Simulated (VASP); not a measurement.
**Na2Au: cell size and functional**

Which functional gives which lattice for Na2Au? The starting structure is a measured crystal structure from the Crystallography Open Database. The first relaxation on each setting starts from this cell expanded by 3 % in volume.

Calculated with VASP 6.6.1; Kohn-Sham DFT with plane waves and PAW; PBEsol, LDA, PBE, PBEsol + D3(BJ), r2SCAN and r2SCAN + rVV10.

## (1) Set-up

The structure is tetragonal, space group I4/mcm (No. 140). Conventional cell: a = 7.417 Å, b = 7.417 Å, c = 5.522 Å, α = 90.00°, β = 90.00°, γ = 90.00°. Nearest to Au lie 2 Au at 2.76 Å and 8 Na at 3.12 Å. Na has 4 Au at 3.12 Å and 3 Na at 3.31 to 3.37 Å nearest. Farther neighbours are not listed.

Coordinates:

```
Au Na
1.0
    -3.70850    3.70850    2.76100
     3.70850   -3.70850    2.76100
     3.70850    3.70850   -2.76100
Au Na
2 4
Direct
  0.25000 0.25000 0.00000
  0.75000 0.75000 0.00000
  0.34200 0.15800 0.50000
  0.84200 0.34200 0.18400
  0.65800 0.84200 0.50000
  0.15800 0.65800 0.81600
```

## (2) Relaxation with PBEsol

PBEsol restores the gradient expansion of exchange and is tuned for the cells of solids. This run starts from the cell of an earlier relaxation, which isn't shown; the restart sets up the plane waves anew.

INCAR

```
SYSTEM = Na2Au
PREC = Accurate
ENCUT = 450
EDIFF = 1E-06
NELM = 100
ISMEAR = 1
SIGMA = 0.15
LREAL = .FALSE.
ALGO = Normal
GGA = PS
NBANDS = 31
LASPH = .TRUE.
LORBIT = 11
LWAVE = .FALSE.
LCHARG = .FALSE.
KPAR = 8
IBRION = 2
NSW = 50
ISIF = 3
EDIFFG = -0.006
```

POSCAR

```
Na2Au
1.0
   -3.6333406323      3.6333406323      2.7791840066
    3.6333406323     -3.6333406323      2.7791840066
    3.6333406323      3.6333406323     -2.7791840066
Au Na
2 4
Direct
    0.2500000000      0.2500000000      0.0000000000
    0.7500000000      0.7500000000      0.0000000000
    0.3281711425      0.1718288575      0.5000000000
    0.8281711425      0.3281711425      0.1563422851
    0.6718288575      0.8281711425      0.5000000000
    0.1718288575      0.6718288575      0.8436577149
```

KPOINTS

```
Automatic mesh
0
Gamma
8 8 8
0 0 0
```

The projector-augmented-wave data sets are Au and Na_pv (PBE family, release 64).

The run is started by

```sh
> mpirun -np 8 vasp_std
```

Log:

```text
[banner, memory and clock lines left out]
running    8 mpi-ranks, on    1 nodes
 distrk:  each k-point on    1 cores,    8 groups
 distr:  one band on    1 cores,    1 groups

 POSCAR found type information on POSCAR AuNa
 POSCAR found :  2 types and       6 ions
|                                                                             |
|           W    W    AA    RRRRR   N    N  II  N    N   GGGG   !!!           |
|           W    W   A  A   R    R  NN   N  II  NN   N  G    G  !!!           |
|           W    W  A    A  R    R  N N  N  II  N N  N  G       !!!           |
|           W WW W  AAAAAA  RRRRR   N  N N  II  N  N N  G  GGG   !            |
|           WW  WW  A    A  R   R   N   NN  II  N   NN  G    G                |
|           W    W  A    A  R    R  N    N  II  N    N   GGGG   !!!           |
|                                                                             |
|     For optimal performance we recommend to set                             |
|       NCORE = 2 up to number-of-cores-per-socket                            |
|     NCORE specifies how many cores store one orbital (NPAR=cpu/NCORE).      |
|     This setting can greatly improve the performance of VASP for DFT.       |
|     The default, NCORE=1 might be grossly inefficient on modern             |
|     multi-core architectures or massively parallel machines. Do your        |
|     Unfortunately you need to use the default for GW and RPA                |
|     calculations (for HF NCORE is supported but not extensively tested      |
|     yet).                                                                   |
|                                                                             |

|                                                                             |
|               ----> ADVICE to this user running VASP <----                  |
|                                                                             |
|     You enforced a specific xc type in the INCAR file but a different       |
|     [... a line on the potential file left out ...]
|     I HOPE YOU KNOW WHAT YOU ARE DOING!                                     |
|                                                                             |

 LDA part: xc-table for (Slater+PW92), standard interpolation
 POSCAR, INCAR and KPOINTS ok, starting setup
 FFT: planning ... GRIDC
 FFT: planning ... GRID_SOFT
 FFT: planning ... GRID
 WAVECAR not read
 entering main loop
       N       E                     dE             d eps       ncg     rms          rms(c)
DAV:   1     0.449037855984E+03    0.44904E+03   -0.23566E+04  3665   0.161E+03
DAV:   2     0.195728180683E+02   -0.42947E+03   -0.41239E+03  3784   0.441E+02
DAV:   3    -0.147624330493E+02   -0.34335E+02   -0.33191E+02  4472   0.133E+02
DAV:   4    -0.155453432164E+02   -0.78291E+00   -0.78076E+00  3903   0.204E+01
DAV:   5    -0.155641832097E+02   -0.18840E-01   -0.18838E-01  4704   0.331E+00    0.611E+00
DAV:   6    -0.149080782122E+02    0.65610E+00   -0.23819E+00  3882   0.824E+00    0.281E+00
DAV:   7    -0.148035423740E+02    0.10454E+00   -0.10812E-01  3960   0.180E+00    0.157E+00
DAV:   8    -0.147678092086E+02    0.35733E-01   -0.91484E-02  3980   0.141E+00    0.324E-01
DAV:   9    -0.147674657733E+02    0.34344E-03   -0.48335E-03  3889   0.504E-01    0.207E-01
DAV:  10    -0.147674311611E+02    0.34612E-04   -0.45182E-04  4208   0.142E-01    0.246E-02
DAV:  11    -0.147674251206E+02    0.60405E-05   -0.25496E-05  4171   0.426E-02    0.707E-03
DAV:  12    -0.147674252186E+02   -0.98022E-07   -0.42732E-06  3885   0.194E-02
   1 F= -.14767425E+02 E0= -.14766718E+02  d E =-.147674E+02
 curvature:   0.00 expect dE= 0.000E+00 dE for cont linesearch  0.000E+00
 trial: gam= 0.00000 g(F)=  0.147E-06 g(S)=  0.268E-04 ort = 0.000E+00 (trialstep = 0.100E+01)
 search vector abs. value=  0.269E-04
 bond charge predicted
       N       E                     dE             d eps       ncg     rms          rms(c)
DAV:   1    -0.147677522359E+02   -0.32712E-03   -0.65709E-03  4211   0.862E-01    0.123E-01
DAV:   2    -0.147674471466E+02    0.30509E-03   -0.11499E-03  3959   0.242E-01    0.478E-02
DAV:   3    -0.147674289237E+02    0.18223E-04   -0.34667E-05  4040   0.523E-02    0.263E-02
DAV:   4    -0.147674210680E+02    0.78557E-05   -0.10304E-05  4598   0.330E-02    0.283E-03
DAV:   5    -0.147674209976E+02    0.70393E-07   -0.44042E-07  2046   0.786E-03
   2 F= -.14767421E+02 E0= -.14766712E+02  d E =0.422098E-05
 trial-energy change:    0.000004  1 .order    0.000001   -0.000027    0.000029
 step:   0.4847(harm=  0.4847)  dis= 0.00001  next Energy=   -14.767432 (dE=-0.653E-05)
 bond charge predicted
       N       E                     dE             d eps       ncg     rms          rms(c)
DAV:   1    -0.147675129679E+02   -0.91900E-04   -0.17613E-03  4246   0.444E-01    0.637E-02
DAV:   2    -0.147674327634E+02    0.80204E-04   -0.30777E-04  3924   0.125E-01    0.244E-02
DAV:   3    -0.147674281232E+02    0.46401E-05   -0.93038E-06  4011   0.271E-02    0.134E-02
DAV:   4    -0.147674253775E+02    0.27457E-05   -0.26610E-06  3363   0.170E-02    0.147E-03
DAV:   5    -0.147674251991E+02    0.17843E-06   -0.19652E-07  1941   0.504E-03
   3 F= -.14767425E+02 E0= -.14766717E+02  d E =0.195378E-07
 curvature:  -0.24 expect dE=-0.231E-06 dE for cont linesearch -0.167E-06
 trial: gam=-0.12463 g(F)=  0.291E-06 g(S)=  0.661E-06 ort = 0.431E-05 (trialstep = 0.897E+00)
 search vector abs. value=  0.296E-06
 reached required accuracy - stopping structural energy minimisation
```

It took 46 s on 8 MPI ranks of AMD EPYC 9R14 (Zen 4), shared host; peak memory 2.9 GiB; 6 min of CPU time.

Lines that name or quote the potential files are left out of all logs, and their timing lines are given in words.

From OUTCAR (step 2):

```text
ion  position               nearest neighbor table
   1  0.250  0.250  0.000-   2 2.78   2 2.78   3 3.03   3 3.03   5 3.03   5 3.03   4 3.03   6 3.03
                             4 3.03   6 3.03
   2  0.750  0.750  0.000-   1 2.78   1 2.78   5 3.03   5 3.03   3 3.03   3 3.03   6 3.03   4 3.03
                             4 3.03   6 3.03
   3  0.328  0.172  0.500-   2 3.03   1 3.03   1 3.03   2 3.03
   4  0.828  0.328  0.156-   2 3.03   1 3.03   1 3.03   2 3.03
   5  0.672  0.828  0.500-   1 3.03   2 3.03   2 3.03   1 3.03
   6  0.172  0.672  0.844-   2 3.03   1 3.03   1 3.03   2 3.03

  LATTYP: Found a body centered tetragonal cell.
 ALAT       =     7.2666812646
 C/A-ratio  =     0.7649114927

 Subroutine GETGRP returns: Found 16 space group operations
 (whereof  8 operations were pure point group operations)

The static configuration has the point symmetry C_4h.
 The point group associated with its full space group is D_4h.

 Found     59 irreducible k-points:

   k-points           NKPTS =     59   k-points in BZ     NKDIM =     59   number of bands    NBANDS=     31

   dimension x,y,z NGX =    40 NGY =   40 NGZ =   40
   dimension x,y,z NGXF=    80 NGYF=   80 NGZF=   80

   ENCUT  =  450.0 eV  33.07 Ry    5.75 a.u.  10.10 10.10 10.10*2*pi/ulx,y,z

   NELECT =      50.0000    total number of electrons

 k-points in reciprocal lattice and weights: Automatic mesh
   0.00000000  0.00000000  0.00000000       0.002
   0.12500000  0.00000000  0.00000000       0.016
   0.25000000  0.00000000  0.00000000       0.016
   0.37500000  0.00000000  0.00000000       0.016
   0.50000000  0.00000000  0.00000000       0.008
   0.12500000  0.12500000  0.00000000       0.016
   0.25000000  0.12500000  0.00000000       0.031
   0.37500000  0.12500000  0.00000000       0.031
   0.50000000  0.12500000  0.00000000       0.031
[...]
-0.37500000 -0.37500000  0.37500000       0.004
   0.50000000  0.50000000  0.50000000       0.002

 average (electrostatic) potential at core
       1 -70.5463       2 -70.5463       3 -47.1301       4 -47.1301       5 -47.1301
       6 -47.1301

 E-fermi :   2.7786

 k-point     1 :       0.0000    0.0000    0.0000
  band No.  band energies     occupation
    ...
     19      -0.9901      2.00000
     20      -0.9509      2.00000
     21      -0.4515      2.00000
     22      -0.0764      2.00000
     23      -0.0764      2.00000
     24       3.5455     -0.00000
     25       3.5818     -0.00000
     26       3.5818     -0.00000
     27       4.1393     -0.00000
     28       4.8789     -0.00000
    ...

 k-point     2 :       0.1250    0.0000    0.0000
  band No.  band energies     occupation
    ...
     20      -0.9697      2.00000
     21      -0.5049      2.00000
     22      -0.1938      2.00000
     23      -0.1937      2.00000
     24       2.7929      0.83861
     25       3.0088     -0.05215
     26       3.5734     -0.00000
     27       4.4017     -0.00000
     28       5.0753     -0.00000
     29       5.2862     -0.00000
    ...

 k-point     3 :       0.2500    0.0000    0.0000
  band No.  band energies     occupation
    ...
     21      -0.6662      2.00000
     22      -0.4984      2.00000
     23      -0.4953      2.00000
     24       1.2257      2.00000
     25       2.7364      1.45548
     26       3.5825     -0.00000
     27       4.1978     -0.00000
     28       4.7308     -0.00000
     29       5.5006     -0.00000
     30       6.0278      0.00000
    ...

  Total        0.0062870      0.0062870      0.0017780      0.0000000      0.0000000      0.0000000
  in kB        0.0686112      0.0686112      0.0194041      0.0000000      0.0000000      0.0000000
  external PRESSURE =       0.0522088 kB  Pullay stress =       0.0000000 kB

  energy-cutoff  :      450.00
  volume of cell :      146.81
      direct lattice vectors                 reciprocal lattice vectors
    -3.633867710  3.633867710  2.779440298     0.000000000  0.137594442  0.179892333
     3.633867710 -3.633867710  2.779440298     0.137594442  0.000000000  0.179892333
     3.633867710  3.633867710 -2.779440298     0.137594442  0.137594442  0.000000000

 POSITION                                       TOTAL-FORCE (eV/Angst)
 -----------------------------------------------------------------------------------
      0.00000      0.00000      1.38972         0.000000      0.000000     -0.000000
      0.00000      0.00000      4.16916         0.000000      0.000000     -0.000000
      1.24882      2.38505      0.00000         0.000868     -0.000868     -0.000000
     -1.24882      2.38505      2.77944        -0.000868     -0.000868     -0.000000
      2.38505      1.24882      2.77944        -0.000868      0.000868      0.000000
      4.88269      1.24882      0.00000         0.000868      0.000868      0.000000
 -----------------------------------------------------------------------------------
    total drift:                               -0.000000     -0.000000      0.000000

  FREE ENERGIE OF THE ION-ELECTRON SYSTEM (eV)
  ---------------------------------------------------
  free  energy   TOTEN  =       -14.7674251991 eV

  energy  without entropy=      -14.7653001373  energy(sigma->0) =      -14.76671685

 reached required accuracy - stopping structural energy minimisation

 total charge
# of ion       s       p       d       tot
------------------------------------------
    1        0.718   0.239   8.713   9.669
    2        0.718   0.239   8.713   9.669
    3        0.096   5.982   0.000   6.078
    4        0.096   5.982   0.000   6.078
    5        0.096   5.982   0.000   6.078
    6        0.096   5.982   0.000   6.078
--------------------------------------------------
tot          1.819  24.408  17.425  43.652

[... 3 further parts left out ...]
```

CONTCAR:

```
Na2Au
   1.00000000000000
    -3.6338677100811743    3.6338677100811743    2.7794402975444812
     3.6338677100811743   -3.6338677100811743    2.7794402975444812
     3.6338677100811743    3.6338677100811743   -2.7794402975444812
  Au              Na
     2     4
Direct
     0.2500000000000000    0.2500000000000000    0.0000000000000000
     0.7500000000000000    0.7500000000000000    0.0000000000000000
     0.3281691592144667    0.1718308407855333    0.5000000000000000
     0.8281691592144667    0.3281691592144667    0.1563383185289423
     0.6718308407855333    0.8281691592144667    0.5000000000000000
     0.1718308407855333    0.6718308407855333    0.8436616814710577
```

The PAW data sets were made with PBE, which is usual practice but a small mismatch for other functionals. The run keeps the 16 symmetry operations of its start, so it cannot find a distortion of lower symmetry.

With PBEsol the relaxed cell holds 24.468 Å³ an atom, -3.34 % against the measured cell, with a = 7.268 Å and c = 5.559 Å.

## (3) Relaxation with LDA

LDA, the lowest rung, knows the local density alone. This run starts from the cell of an earlier relaxation, which isn't shown; the restart sets up the plane waves anew.

Changes to INCAR since step 2:

```diff
@@ -9,3 +9,3 @@
 ALGO = Normal
-GGA = PS
+GGA = CA
 NBANDS = 31
```

POSCAR

```
Na2Au
1.0
   -3.5537618143      3.5537618143      2.7452395784
    3.5537618143     -3.5537618143      2.7452395784
    3.5537618143      3.5537618143     -2.7452395784
Au Na
2 4
Direct
    0.2500000000      0.2500000000      0.0000000000
    0.7500000000      0.7500000000      0.0000000000
    0.3280779448      0.1719220552      0.5000000000
    0.8280779448      0.3280779448      0.1561558897
    0.6719220552      0.8280779448      0.5000000000
    0.1719220552      0.6719220552      0.8438441103
```

KPOINTS is that of step 2.

PAW data sets: Au and Na_pv (LDA family, release 64).

The run is started by

```sh
> mpirun -np 8 vasp_std
```

Log:

```text
[banner, memory and clock lines left out]
running    8 mpi-ranks, on    1 nodes
[...]
[... a notice as in an earlier step ...]

 LDA part: xc-table for (Slater(with rela. corr.)+CA(PZ))
 , standard interpolation
 POSCAR, INCAR and KPOINTS ok, starting setup
[...]
entering main loop
       N       E                     dE             d eps       ncg     rms          rms(c)
DAV:   1     0.447868192265E+03    0.44787E+03   -0.23716E+04  3665   0.161E+03
DAV:   2     0.145078645620E+02   -0.43336E+03   -0.41585E+03  3847   0.443E+02
DAV:   3    -0.163361270995E+02   -0.30844E+02   -0.29895E+02  4349   0.127E+02
DAV:   4    -0.170141452548E+02   -0.67802E+00   -0.67717E+00  3910   0.194E+01
[...]
DAV:  10    -0.161647294426E+02    0.22268E-03   -0.95463E-04  4115   0.197E-01    0.246E-02
DAV:  11    -0.161647280822E+02    0.13603E-05   -0.34526E-05  4193   0.433E-02    0.734E-03
DAV:  12    -0.161647277264E+02    0.35583E-06   -0.25287E-06  3448   0.132E-02
   1 F= -.16164728E+02 E0= -.16164041E+02  d E =-.161647E+02
[...]
reached required accuracy - stopping structural energy minimisation
```

The job ended after 22 s (8 MPI ranks; peak memory 2.4 GiB).

Parts of OUTCAR (step 3):

```text
  Total       -0.0286808     -0.0286808     -0.0232886      0.0000000     -0.0000000      0.0000000
  in kB       -0.3313479     -0.3313479     -0.2690526      0.0000000     -0.0000000      0.0000000
  external PRESSURE =      -0.3105828 kB  Pullay stress =       0.0000000 kB

 POSITION                                       TOTAL-FORCE (eV/Angst)
 -----------------------------------------------------------------------------------
      0.00000      0.00000      1.37262        -0.000000      0.000000      0.000000
      0.00000      0.00000      4.11786        -0.000000      0.000000      0.000000
      1.22194      2.33182      0.00000         0.003657     -0.003657      0.000000
     -1.22194      2.33182      2.74524        -0.003657     -0.003657     -0.000000
      2.33182      1.22194      2.74524        -0.003657      0.003657      0.000000
      4.77570      1.22194      0.00000         0.003657      0.003657      0.000000
 -----------------------------------------------------------------------------------
    total drift:                               -0.000000     -0.000000      0.000000

  FREE ENERGIE OF THE ION-ELECTRON SYSTEM (eV)
  ---------------------------------------------------
  free  energy   TOTEN  =       -16.1647277264 eV

  energy  without entropy=      -16.1626667346  energy(sigma->0) =      -16.16404073

[... 2 parts as in an earlier step ...]

[... 2 further parts left out ...]
[key lines of the parts left out:]
E-fermi :   2.9930
```

With LDA the relaxed cell holds 23.113 Å³ an atom, -8.70 % against the measured cell, with a = 7.108 Å and c = 5.490 Å. That is -5.54 % from PBEsol.

(Part 1 of 2 ends here.)

[Lines on the potential files, build, host, timing and source positions are cut from VASP's logs without a mark.]

[Logs are printed without paths, hosts, clocks, repeated set-up lines and the standing remarks that a program may print on its own settings, such as how far it seeks lower states.]

[Hosts, paths, dates, database ids (printed as entryN), source tags and the programs' standing remarks are cut or masked in the printed files.]
